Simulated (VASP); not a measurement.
CuPd, 2 atoms in the cell. The structure is cubic, space group Pm-3m (No. 221). Conventional cell: a = 2.988 Å, b = 2.988 Å, c = 2.988 Å, α = 90.00°, β = 90.00°, γ = 90.00°. Cu (site symmetry m-3m) has 8 Pd at 2.59 Å as nearest neighbours. Around Pd (site symmetry m-3m) lie 8 Cu at 2.59 Å. 

* Program: VASP 6.6.1
* Task: electric field gradients
* Functional: PBE
* Potentials or basis: VASP PAW PBE potentials, release 64 (Cu, Pd)
* Cutoff: 520 eV
* k mesh: 14 × 14 × 14
* Occupations: fermi-dirac, width 0.05 eV
* Spin: no spin polarisation
* Dipole correction: no
* Further INCAR settings: ALGO = Normal; EDIFF = 1e-08; NBANDS = 18

Potentials or basis: VASP PAW PBE potentials, release 64 (Cu, Pd).

Run with:

```bash
$ cat potpaw_PBE.64/Cu/POTCAR potpaw_PBE.64/Pd/POTCAR > POTCAR
$ mpirun -np 1 vasp_std > vasp.out
```

Hardware: 1 thread of AMD EPYC 7R13 Processor (Zen 3), on a shared host.

Question: How long does it take, and how much memory?

Answer: Wall time 44 s on 1 thread of AMD EPYC 7R13 Processor (Zen 3), with other jobs on the host, peak memory 0.15 GiB. Counts: scf iterations 17, k points 120.
